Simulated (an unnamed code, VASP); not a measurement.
## Al37N36 (start site: Al_i (6-fold void)): VASP beside the unnamed code

One calculation is typed for both programs; each brings its own data sets. How far apart do they land? The structure shown is the start of the unnamed-code relaxation below; VASP solves that cell, so the two are compared at the walk's first step.

Calculated with the unnamed code; plane waves, with VASP 6.6.1 beside it; LDA.

### 1. Set-up

The cell holds 73 atoms: 37 Al and 36 N. Cell: a = 9.267 Å, b = 9.267 Å, c = 9.886 Å, α = 90.0°, β = 90.0°, γ = 120.0°. It derives from AlN (AlN (P6_3mc)). Nearest the centre at fractional (0.768, 0.717, 0.095): Al37 at 0.05 Å, N72 at 1.76 Å, N67 at 1.77 Å, Al32 at 1.80 Å, Al36 at 1.84 Å, N71 at 1.84 Å, Al33 at 1.85 Å, Al20 at 2.77 Å. The cell carries charge +3.

As a file:

```cif
data_structure
_symmetry_space_group_name_H-M 'P 1'
_symmetry_Int_Tables_number 1
_cell_length_a 9.2665
_cell_length_b 9.2665
_cell_length_c 9.8861
_cell_angle_alpha 90.000
_cell_angle_beta 90.000
_cell_angle_gamma 120.000
_cell_volume 735.18
loop_
_atom_site_label
_atom_site_type_symbol
_atom_site_fract_x
_atom_site_fract_y
_atom_site_fract_z
_atom_site_occupancy
Al1 Al 0.21687 0.11115 0.24992 1
Al2 Al 0.11006 0.22617 0.50219 1
Al3 Al 0.22524 0.11117 0.75371 1
Al4 Al 0.10596 0.21743 0.00145 1
Al5 Al 0.21770 0.44318 0.25285 1
Al6 Al 0.11264 0.55143 0.49775 1
Al7 Al 0.22279 0.45004 0.75023 1
Al8 Al 0.10961 0.55249 0.00391 1
Al9 Al 0.21879 0.77804 0.24571 1
Al10 Al 0.11016 0.88341 0.50125 1
Al11 Al 0.21759 0.77855 0.75125 1
Al12 Al 0.11399 0.89410 0.00226 1
Al13 Al 0.55662 0.11660 0.25132 1
Al14 Al 0.44192 0.21875 0.50364 1
Al15 Al 0.55892 0.11253 0.75375 1
Al16 Al 0.44171 0.21601 0.99952 1
Al17 Al 0.55425 0.43887 0.24771 1
Al18 Al 0.44177 0.55778 0.50262 1
Al19 Al 0.55770 0.44423 0.75409 1
Al20 Al 0.44242 0.55052 0.00245 1
Al21 Al 0.55528 0.77971 0.25417 1
Al22 Al 0.44273 0.89208 0.49646 1
Al23 Al 0.55137 0.77398 0.75289 1
Al24 Al 0.44848 0.88935 0.00307 1
Al25 Al 0.88442 0.10512 0.24933 1
Al26 Al 0.77431 0.21959 0.49538 1
Al27 Al 0.89068 0.11126 0.74471 1
Al28 Al 0.77214 0.21878 0.00158 1
Al29 Al 0.89304 0.44655 0.25327 1
Al30 Al 0.77597 0.55956 0.49800 1
Al31 Al 0.89322 0.44967 0.75174 1
Al32 Al 0.78363 0.55910 0.00113 1
Al33 Al 0.89055 0.77526 0.25323 1
Al34 Al 0.77792 0.89352 0.49680 1
Al35 Al 0.88964 0.78307 0.74750 1
Al36 Al 0.77257 0.88860 0.99778 1
Al37 Al 0.76994 0.71310 0.09478 1
N38 N 0.22129 0.10680 0.43703 1
N39 N 0.11367 0.22769 0.19292 1
N40 N 0.21939 0.10835 0.94482 1
N41 N 0.10975 0.22613 0.68808 1
N42 N 0.22631 0.45053 0.44099 1
N43 N 0.11454 0.55405 0.19346 1
N44 N 0.22455 0.45021 0.94234 1
N45 N 0.11570 0.55980 0.69339 1
N46 N 0.22447 0.78384 0.44142 1
N47 N 0.11215 0.88873 0.18555 1
N48 N 0.22348 0.78247 0.94367 1
N49 N 0.11486 0.89502 0.69110 1
N50 N 0.55984 0.11684 0.44197 1
N51 N 0.45039 0.22368 0.18998 1
N52 N 0.55465 0.11579 0.94187 1
N53 N 0.44181 0.22520 0.69270 1
N54 N 0.55542 0.44885 0.43768 1
N55 N 0.43824 0.55249 0.19000 1
N56 N 0.55098 0.44106 0.93722 1
N57 N 0.44075 0.55136 0.68707 1
N58 N 0.55743 0.77358 0.44090 1
N59 N 0.44115 0.89011 0.18716 1
N60 N 0.55115 0.77251 0.93837 1
N61 N 0.44358 0.88311 0.69051 1
N62 N 0.88499 0.10637 0.44345 1
N63 N 0.77358 0.22335 0.18831 1
N64 N 0.89493 0.11537 0.94090 1
N65 N 0.78046 0.22802 0.69234 1
N66 N 0.89140 0.45058 0.44119 1
N67 N 0.78006 0.55882 0.18623 1
N68 N 0.88504 0.44531 0.93751 1
N69 N 0.77718 0.55484 0.68548 1
N70 N 0.89167 0.77478 0.43861 1
N71 N 0.77399 0.89127 0.19028 1
N72 N 0.88587 0.77384 0.94429 1
N73 N 0.78324 0.89060 0.68826 1
```

### 2. The unnamed code: relaxation, LDA

The unnamed code runs on its default PAW (the set named soft_2) files.

The two programs are compared at the cell with which this relaxation starts, whose forces are those of its first step.

input.yaml reads:

```yaml
crystal:
  lattice:
    - [9.2665478325, 8.54e-08, 0.0]
    - [-4.6332739902, 8.0250657856, 0.0]
    - [0.0, 0.0, 9.8860872122]
  atoms:
    - { symbol: Al, position: [0.2168663162, 0.1111539351, 0.2499183628] }
    - { symbol: Al, position: [0.1100562389, 0.2261732752, 0.5021899227] }
    - { symbol: "N", position: [0.221286753, 0.1068005716, 0.4370296895] }
    - { symbol: "N", position: [0.1136716614, 0.2276871511, 0.1929215021] }
    - { symbol: Al, position: [0.2252439044, 0.1111685746, 0.7537100727] }
    - { symbol: Al, position: [0.1059623651, 0.2174307719, 1.0014495214] }
    - { symbol: "N", position: [0.2193862061, 0.1083531681, 0.9448224987] }
    - { symbol: "N", position: [0.1097465935, 0.2261316816, 0.6880836879] }
    - { symbol: Al, position: [0.2176993962, 0.4431844638, 0.2528515759] }
    - { symbol: Al, position: [0.1126390971, 0.5514335144, 0.4977510755] }
    - { symbol: "N", position: [0.2263143749, 0.4505252615, 0.4409900956] }
    - { symbol: "N", position: [0.1145383785, 0.5540527655, 0.1934559468] }
    - { symbol: Al, position: [0.2227868698, 0.4500442071, 0.7502280727] }
    - { symbol: Al, position: [0.109610769, 0.5524918086, 1.0039058866] }
    - { symbol: "N", position: [0.2245463371, 0.4502121956, 0.9423372253] }
    - { symbol: "N", position: [0.1156984375, 0.5597962524, 0.6933931122] }
    - { symbol: Al, position: [0.2187865195, 0.7780424133, 0.2457142013] }
    - { symbol: Al, position: [0.110157377, 0.8834146675, 0.5012452293] }
    - { symbol: "N", position: [0.2244668954, 0.7838367065, 0.4414188227] }
    - { symbol: "N", position: [0.1121465913, 0.8887319641, 0.1855508838] }
    - { symbol: Al, position: [0.2175879221, 0.7785485801, 0.7512484405] }
    - { symbol: Al, position: [0.113991744, 0.8940979133, 1.0022648349] }
    - { symbol: "N", position: [0.2234789682, 0.7824657913, 0.9436694826] }
    - { symbol: "N", position: [0.11486458, 0.8950235377, 0.6911038545] }
    - { symbol: Al, position: [0.556624134, 0.1165954746, 0.2513183252] }
    - { symbol: Al, position: [0.4419161438, 0.2187514268, 0.503636001] }
    - { symbol: "N", position: [0.5598425395, 0.1168429548, 0.441966319] }
    - { symbol: "N", position: [0.4503911008, 0.2236822355, 0.1899828111] }
    - { symbol: Al, position: [0.558918033, 0.1125297245, 0.7537528215] }
    - { symbol: Al, position: [0.441708151, 0.2160065713, 0.9995202064] }
    - { symbol: "N", position: [0.5546494335, 0.1157919347, 0.941869609] }
    - { symbol: "N", position: [0.4418131167, 0.2251964459, 0.6926997558] }
    - { symbol: Al, position: [0.5542472039, 0.438874315, 0.2477079662] }
    - { symbol: Al, position: [0.4417728185, 0.5577818884, 0.502621044] }
    - { symbol: "N", position: [0.5554206144, 0.4488537383, 0.4376766939] }
    - { symbol: "N", position: [0.4382447653, 0.5524927338, 0.1899968382] }
    - { symbol: Al, position: [0.5577023359, 0.4442270528, 0.7540932574] }
    - { symbol: Al, position: [0.4424223122, 0.5505245729, 1.0024495039] }
    - { symbol: "N", position: [0.5509803547, 0.4410590029, 0.9372226624] }
    - { symbol: "N", position: [0.4407537424, 0.551364331, 0.6870673364] }
    - { symbol: Al, position: [0.5552757436, 0.7797116454, 0.2541657258] }
    - { symbol: Al, position: [0.4427347513, 0.8920817568, 0.4964593212] }
    - { symbol: "N", position: [0.5574260286, 0.7735839898, 0.4408991566] }
    - { symbol: "N", position: [0.4411455972, 0.8901107576, 0.187156471] }
    - { symbol: Al, position: [0.5513657447, 0.7739808669, 0.7528883754] }
    - { symbol: Al, position: [0.4484762023, 0.8893526886, 1.0030730608] }
    - { symbol: "N", position: [0.5511550057, 0.7725058145, 0.9383696746] }
    - { symbol: "N", position: [0.4435751815, 0.8831113081, 0.6905148116] }
    - { symbol: Al, position: [0.8844245439, 0.1051194724, 0.249332395] }
    - { symbol: Al, position: [0.7743141133, 0.2195858301, 0.4953844239] }
    - { symbol: "N", position: [0.8849924938, 0.1063723792, 0.4434531981] }
    - { symbol: "N", position: [0.7735760934, 0.223351014, 0.1883110856] }
    - { symbol: Al, position: [0.8906759624, 0.1112574071, 0.7447078871] }
    - { symbol: Al, position: [0.7721440727, 0.2187833577, 1.0015818915] }
    - { symbol: "N", position: [0.8949334036, 0.1153690826, 0.9409011078] }
    - { symbol: "N", position: [0.7804558889, 0.2280196676, 0.6923389198] }
    - { symbol: Al, position: [0.8930412539, 0.4465478654, 0.2532726664] }
    - { symbol: Al, position: [0.7759703642, 0.5595611999, 0.4980016737] }
    - { symbol: "N", position: [0.8914043388, 0.4505825825, 0.4411931096] }
    - { symbol: "N", position: [0.7800620201, 0.5588167772, 0.186232245] }
    - { symbol: Al, position: [0.8932168983, 0.4496677793, 0.7517411037] }
    - { symbol: Al, position: [0.7836331772, 0.5591036455, 1.0011296534] }
    - { symbol: "N", position: [0.8850384593, 0.4453120978, 0.9375050855] }
    - { symbol: "N", position: [0.777183052, 0.5548424941, 0.6854784858] }
    - { symbol: Al, position: [0.890551414, 0.775260416, 0.2532312028] }
    - { symbol: Al, position: [0.7779236969, 0.8935192924, 0.4967971368] }
    - { symbol: "N", position: [0.8916652497, 0.7747753226, 0.4386103175] }
    - { symbol: "N", position: [0.7739856666, 0.8912679919, 0.1902839825] }
    - { symbol: Al, position: [0.8896380417, 0.7830654353, 0.7475016315] }
    - { symbol: Al, position: [0.7725663742, 0.8886021624, 0.9977820332] }
    - { symbol: "N", position: [0.885874031, 0.7738405201, 0.9442930055] }
    - { symbol: "N", position: [0.78324079, 0.8905961289, 0.6882636589] }
    - { symbol: Al, position: [0.769940303, 0.7131022793, 0.0947762933] }
total_charge: 3
basis:
  ecutwfc: 420
  xc_grid: 2
hamiltonian:
  xc: lda
kpoints:
  mp_grid: { grid: [1, 1, 1], shift: [0.25, 0.25, 0.25] }
scf:
  occupations: { method: fixed }
  max_iter: 100
output:
  forces: true
  eigenvalues: unsolved
  write_density: true
  write_potential: true
  volumetric_format: npy
relax:
  f_tol: 0.02
  max_steps: 70
```

Launch:

```sh
$ dft run input.yaml --threads 4 --pin off --max-ram 7536MiB --backend cpu --events-out ev --progress --plain --runs-dir out
```

Numbers of over 12 decimals in the logs are rounded to 6 here.

Log:

```text
settings of this run that can trade accuracy for cost: output.eigenvalues: unsolved. Do not mix this run's numbers with those of runs without the same settings; the input reference describes each key
The last accepted step is kept in <dir> (removed where the run ends without a failure and the disk answers)
Engine: dft, aarch64-unknown-linux-gnu
Pseudopotentials: kind: paw
Pseudopotential: Al, paw, valence charge 3, recommended cutoff 420 eV (normal), Al.paw
Pseudopotential: N, paw, valence charge 5, recommended cutoff 420 eV (normal), N.paw
Functional definition: SPW92
  exchange = slater_x
  correlation = pw_c
Crystal: 73 atoms, lattice volume = 735.175 Å³
Basis set: ecut = 420 eV, 14445 PW (Γ), exchange–correlation on 128×128×144 points (8 copies of the dense FFT grid, shifted against one another)
Bands: 217, of which v1, the nominal top of the filled ones, is band 144 counted from 1 (143 counted from 0)
Symmetry: 1 space group operations
Space group: P1 (ITA 1), of the structure as read, at distance tolerance 9.0e-5 Å
k-points: 1
Non-local potential: Al, projectors of the file, l = 0: 2, l = 1: 2, l = 2: 1
Non-local potential: N, projectors of the file, l = 0: 2, l = 1: 2, l = 2: 1
PAW form: soft (Blöchl's): semilocal exchange-correlation on the pseudo side does not see the compensation charge
PAW frozen core: Al, regenerated for the run's functional, and the local potential with it (the file was generated under x = pbe(κ = 0.804, μ = 0.219515), c = pbe(β = 0.066725))
PAW frozen core: N, regenerated for the run's functional, and the local potential with it (the file was generated under x = pbe(κ = 0.804, μ = 0.219515), c = pbe(β = 0.066725))
PAW one-centre angular grid: Al, 110 points (default); XC on 64 Gauss nodes
PAW one-centre angular grid: N, 110 points (default); XC on 64 Gauss nodes
Initial density: superposition of atomic densities (neutral atoms scaled as one to the charged cell's electrons: chi_scale 0, normalization atom), corrected by the library's trained network
Initial wavefunctions: pseudopotential atomic-orbital guess
Functional: x = slater, c = lda
SCF iter   1: F=—  HF=-32559.924992 eV  |F-HF|=—  |Δ(HF+E_count)|=         —  Δρ=1.08e-2  dr2=2.57e0  ethr=1.77e-3  ⟨swp⟩=5.0  Hψ=747  notcnv=0  defer=71
preconditioner: auto → Resta (q_TF=auto, 2.334 Å⁻¹)  ε∞=4.1  [insulator: Δε(μ)=3.030 eV  Ē_g=13.199 eV  n_scr=144 (ndim 8)  ℏωp=23.2 eV  f_vac=0.000  ε∞_Penn≈4.1]
SCF iter   2: F=—  HF=-32559.329785 eV  |F-HF|=—  |Δ(HF+E_count)|=   5.95e-1  Δρ=4.78e-3  dr2=4.27e-1  ethr=8.91e-4  ⟨swp⟩=3.0  Hψ=229  notcnv=0  defer=71
SCF iter   3: F=—  HF=-32559.211887 eV  |F-HF|=—  |Δ(HF+E_count)|=   1.18e-1  Δρ=2.07e-3  dr2=3.50e-2  ethr=1.48e-4  ⟨swp⟩=3.0  Hψ=260  notcnv=0  defer=71
SCF iter   4: F=—  HF=-32559.199050 eV  |F-HF|=—  |Δ(HF+E_count)|=   1.28e-2  Δρ=7.18e-4  dr2=4.13e-3  ethr=1.22e-5  ⟨swp⟩=3.0  Hψ=336  notcnv=0  defer=71
SCF iter   5: F=—  HF=-32559.198080 eV  |F-HF|=—  |Δ(HF+E_count)|=   9.70e-4  Δρ=1.89e-4  dr2=2.95e-4  ethr=1.44e-6  ⟨swp⟩=2.0  Hψ=292  notcnv=0  defer=71
SCF iter   6: F=—  HF=-32559.198022 eV  |F-HF|=—  |Δ(HF+E_count)|=   5.83e-5  Δρ=9.42e-5  dr2=6.45e-5  ethr=1.03e-7  ⟨swp⟩=2.0  Hψ=292  notcnv=0  defer=71
SCF iter   7: F=-32559.198006 eV  HF=-32559.198008 eV  |F-HF|=1.98e-6  |Δ(HF+E_count)|=   1.41e-5  Δρ=1.98e-5  dr2=3.51e-6  ethr=3.47e-9  ⟨swp⟩=8.0  Hψ=1460  notcnv=0
SCF 1 converged in 7 iterations: F = -32559.198006 eV  dr2 = 3.51e-6
  greatest PAW one-centre occupation: 0.798 electrons in one spin orbital (limit 2), on the N atom at site 59 (counted from 0), in its partial waves of l = 0
relax step   1: F+E_penalty+E_count = -32559.19800606 eV  Δ(F+E_penalty+E_count) = +0.000e0 eV  max|allowed force component| = 1.460e1 eV/Å  Δτ_max = 0.0000 Å  (7 SCF iters, dr2 threshold 1.00e-5 eV, accepted)
Initial density: handed on by an earlier stage of this run
Initial wavefunctions: those handed on with the density
iter 1 solved again at ethr=2.14e-4 eV; its pass at ethr=3.10e-3 eV (dr2=6.17e-1 eV) is discarded
SCF iter   1: F=—  HF=-32568.325978 eV  |F-HF|=—  |Δ(HF+E_count)|=         —  Δρ=9.41e-3  dr2=6.23e-1  ethr=2.14e-4  ⟨swp⟩=1.0  Hψ=695  notcnv=0  defer=69
preconditioner: auto → Resta (q_TF=auto, 2.334 Å⁻¹)  ε∞=4.1  [insulator: Δε(μ)=3.240 eV  Ē_g=13.150 eV  n_scr=144 (ndim 8)  ℏωp=23.2 eV  f_vac=0.000  ε∞_Penn≈4.1]
SCF iter   2: F=—  HF=-32568.152173 eV  |F-HF|=—  |Δ(HF+E_count)|=   1.74e-1  Δρ=4.30e-3  dr2=1.26e-1  ethr=2.14e-4  ⟨swp⟩=2.0  Hψ=225  notcnv=0  defer=71
SCF iter   3: F=—  HF=-32568.112205 eV  |F-HF|=—  |Δ(HF+E_count)|=   4.00e-2  Δρ=1.77e-3  dr2=2.17e-2  ethr=4.39e-5  ⟨swp⟩=2.0  Hψ=259  notcnv=0  defer=71
SCF iter   4: F=—  HF=-32568.106613 eV  |F-HF|=—  |Δ(HF+E_count)|=   5.59e-3  Δρ=3.64e-4  dr2=1.31e-3  ethr=7.54e-6  ⟨swp⟩=2.0  Hψ=327  notcnv=0  defer=71
[...]
atom  67  N      0.00570722     0.00294677    -0.00212831
  atom  68  N     -0.00202595     0.00016304    -0.00027808
  atom  69  Al     0.00083680     0.00240429     0.00066649
  atom  70  Al     0.00283284    -0.00057876    -0.00057832
  atom  71  N     -0.00276654     0.00312029    -0.00021224
  atom  72  N     -0.00319969    -0.00606759     0.00068812
  atom  73  Al    -0.00115968    -0.00104389    -0.00047246
  max |Σ_I F_I| component: 1.26e-5 eV/Å
--- Band table (eV) ---
  k-point 0: bands = [... 140 lower, 6.8834, 6.9499, 6.9849, 7.0854, 12.0653, 12.3403, 12.4760, 12.6517, ... 69 higher]
--- Relaxed structure (10 steps of the walk, 9 accepted, 0 SCFs on fresh bases) ---
  F+E_penalty+E_count = -32573.05295276 eV   max|allowed force component| = 8.171e-3 eV/Å
  atoms:
    - { symbol: Al, position: [0.223897, 0.111768, 0.252217] }
    - { symbol: Al, position: [0.112764, 0.222857, 0.496608] }
    - { symbol: N, position: [0.223830, 0.111749, 0.441871] }
    - { symbol: N, position: [0.112914, 0.222767, 0.189946] }
    - { symbol: Al, position: [0.222913, 0.112764, 0.750882] }
    - { symbol: Al, position: [0.112655, 0.223009, 1.000138] }
    - { symbol: N, position: [0.222686, 0.112946, 0.942172] }
    - { symbol: N, position: [0.113185, 0.222560, 0.686481] }
    - { symbol: Al, position: [0.223353, 0.445596, 0.248806] }
    - { symbol: Al, position: [0.112779, 0.557921, 0.496512] }
    - { symbol: N, position: [0.225927, 0.447210, 0.438064] }
    - { symbol: N, position: [0.112825, 0.557299, 0.190054] }
    - { symbol: Al, position: [0.217125, 0.442464, 0.742984] }
    - { symbol: Al, position: [0.112658, 0.557540, 1.000156] }
    - { symbol: N, position: [0.209274, 0.438694, 0.934168] }
    - { symbol: N, position: [0.113229, 0.557995, 0.686355] }
    - { symbol: Al, position: [0.223966, 0.779869, 0.252190] }
    - { symbol: Al, position: [0.115016, 0.891484, 0.505034] }
    - { symbol: N, position: [0.223863, 0.780586, 0.441809] }
    - { symbol: N, position: [0.114572, 0.890957, 0.191699] }
    - { symbol: Al, position: [0.222931, 0.777977, 0.750862] }
    - { symbol: Al, position: [0.113398, 0.890632, 1.002004] }
    - { symbol: N, position: [0.222715, 0.778178, 0.942107] }
    - { symbol: N, position: [0.112123, 0.889745, 0.695511] }
    - { symbol: Al, position: [0.555785, 0.111701, 0.252190] }
    - { symbol: Al, position: [0.444165, 0.220649, 0.505035] }
    - { symbol: N, position: [0.554967, 0.111717, 0.441806] }
    - { symbol: N, position: [0.444730, 0.221136, 0.191693] }
    - { symbol: Al, position: [0.557720, 0.112759, 0.750864] }
    - { symbol: Al, position: [0.445003, 0.222258, 1.002013] }
    - { symbol: N, position: [0.557370, 0.112913, 0.942106] }
    - { symbol: N, position: [0.445976, 0.223591, 0.695509] }
    - { symbol: Al, position: [0.549204, 0.430667, 0.263013] }
    - { symbol: Al, position: [0.444147, 0.556058, 0.505132] }
    - { symbol: N, position: [0.556264, 0.445421, 0.447857] }
    - { symbol: N, position: [0.457566, 0.562481, 0.183986] }
    - { symbol: Al, position: [0.556382, 0.445151, 0.749339] }
    - { symbol: Al, position: [0.420921, 0.544516, 0.977836] }
    - { symbol: N, position: [0.561476, 0.455781, 0.947493] }
    - { symbol: N, position: [0.444320, 0.555850, 0.696842] }
    - { symbol: Al, position: [0.549514, 0.786193, 0.262792] }
    - { symbol: Al, position: [0.444258, 0.891402, 0.504901] }
    - { symbol: N, position: [0.556381, 0.779245, 0.447656] }
    - { symbol: N, position: [0.444900, 0.890819, 0.191690] }
    - { symbol: Al, position: [0.556438, 0.779173, 0.749368] }
    - { symbol: Al, position: [0.445036, 0.890614, 1.001942] }
    - { symbol: N, position: [0.561176, 0.774402, 0.947227] }
    - { symbol: N, position: [0.445983, 0.889772, 0.695343] }
[...]
- { symbol: Al, position: [0.779546, 0.556082, 0.505209] }
    - { symbol: N, position: [0.888345, 0.447239, 0.438056] }
    - { symbol: N, position: [0.773370, 0.562329, 0.183966] }
    - { symbol: Al, position: [0.893222, 0.442446, 0.742919] }
    - { symbol: Al, position: [0.791138, 0.544449, 0.977277] }
    - { symbol: N, position: [0.896792, 0.438827, 0.934096] }
    - { symbol: N, position: [0.779853, 0.555839, 0.697084] }
    - { symbol: Al, position: [0.904998, 0.786483, 0.263031] }
    - { symbol: Al, position: [0.779575, 0.891479, 0.505145] }
    - { symbol: N, position: [0.890162, 0.779326, 0.447875] }
    - { symbol: N, position: [0.773229, 0.878101, 0.183997] }
    - { symbol: Al, position: [0.890514, 0.779240, 0.749315] }
    - { symbol: Al, position: [0.791107, 0.914668, 0.977754] }
    - { symbol: N, position: [0.879833, 0.774079, 0.947477] }
    - { symbol: N, position: [0.779866, 0.891406, 0.696873] }
    - { symbol: Al, position: [0.668171, 0.667514, 0.098256] }
settings of this run that can trade accuracy for cost: output.eigenvalues: unsolved. Do not mix this run's numbers with those of runs without the same settings; the input reference describes each key
```

Wall time 67 s (4 threads of Arm Neoverse V1, shared host); peak memory 1.1 GiB.

(Continued in part 2 of 3.)

[Lines on the potential files, build, host, timing and source positions are cut from VASP's logs without a mark.]

[Logs are printed without paths, hosts, clocks, repeated set-up lines and the standing remarks that a program may print on its own settings, such as how far it seeks lower states.]

[Hosts, paths, dates, database ids (printed as entryN), source tags and the programs' standing remarks are cut or masked in the printed files.]

[VASP runs that did not converge can be left out without a line of their own.]
